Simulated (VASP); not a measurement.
KMgH$_{3}$ in VASP 6.6.1, single-point calculation

INCAR

```
LWAVE = .FALSE.
ISMEAR = -1
EDIFF = 1E-7
NBANDS = 15
ISIF = 2
NELM = 73
ENCUT = 520
LASPH = .TRUE.
NELECT = 13.9
SIGMA = 0.02
IBRION = -1
LREAL = .FALSE.
NSW = 0
PREC = Accurate
LCHARG = .FALSE.
GGA = PE
```

KPOINTS

```
KPOINTS created by Atomic Simulation Environment
0
Gamma
6 6 6
0 0 0
```

POSCAR

```
K  Mg H
 1.0000000000000000
     4.2215337415000000    0.0000000000000000    0.0000000000000000
     0.0000000000000000    4.2215337415000000    0.0000000000000000
     0.0000000000000000    0.0000000000000000    4.2215337415000000
 K   Mg  H
   1   1   3
Cartesian
  0.0000000000000000  0.0000000000000000  0.0000000000000000
  2.1107668707500000  2.1107668707500000  2.1107668707500000
  0.0000000000000000  2.1107668707500000  2.1107668707500000
  2.1107668707500000  0.0000000000000000  2.1107668707500000
  2.1107668707500000  2.1107668707500000  0.0000000000000000
```

The recommended PBE PAW datasets give the neutral cell 14 valence electrons.

Command

```
mpirun -np 1 vasp_std
```

Q: How does this run end, and what does it give?

A: It converged. Results: pressure -4.6 GPa.

OSZICAR

```
N       E                     dE             d eps       ncg     rms          rms(c)
DAV:   1     0.528331518167E+02    0.52833E+02   -0.52220E+03   600   0.731E+02
DAV:   2    -0.116284413048E+02   -0.64462E+02   -0.61562E+02   768   0.197E+02
DAV:   3    -0.146392624275E+02   -0.30108E+01   -0.30022E+01   945   0.337E+01
DAV:   4    -0.147143166924E+02   -0.75054E-01   -0.75040E-01   829   0.421E+00
DAV:   5    -0.147150160671E+02   -0.69937E-03   -0.69936E-03   843   0.427E-01    0.547E+00
DAV:   6    -0.140000285954E+02    0.71499E+00   -0.37688E-01   782   0.297E+00    0.317E+00
DAV:   7    -0.137676373069E+02    0.23239E+00   -0.57794E-01   789   0.345E+00    0.918E-01
DAV:   8    -0.137769975517E+02   -0.93602E-02   -0.39608E-02   726   0.116E+00    0.239E-01
DAV:   9    -0.137785290265E+02   -0.15315E-02   -0.28486E-03   818   0.321E-01    0.133E-01
DAV:  10    -0.137785483236E+02   -0.19297E-04   -0.15956E-04   839   0.744E-02    0.309E-02
DAV:  11    -0.137785508836E+02   -0.25600E-05   -0.29809E-05   782   0.259E-02    0.778E-03
DAV:  12    -0.137785517092E+02   -0.82566E-06   -0.38947E-06   810   0.141E-02    0.342E-03
DAV:  13    -0.137785516730E+02    0.36172E-07   -0.13641E-07   795   0.204E-03
   1 F= -.13778552E+02 E0= -.13778189E+02  d E =-.724703E-03
```

Standard output (part)

```
POSCAR found type information on POSCAR K MgH
 POSCAR found :  3 types and       5 ions
 LDA part: xc-table for (Slater+PW92), standard interpolation
 POSCAR, INCAR and KPOINTS ok, starting setup
 WAVECAR not read
 entering main loop
 the old and the new charge density differ
    0.547E+00
```

The cell is charged and sits in a uniform background.

On sound settings PBE gives a gap of 1.98 eV on its mesh and a pressure of -3.9 GPa for the intended cell.

Run time: the VASP run behind this (5 atoms in its input) took 18 s of wall time on one MPI rank of Intel Xeon Platinum 8488C. The host was shared with other jobs, which can slow a run.
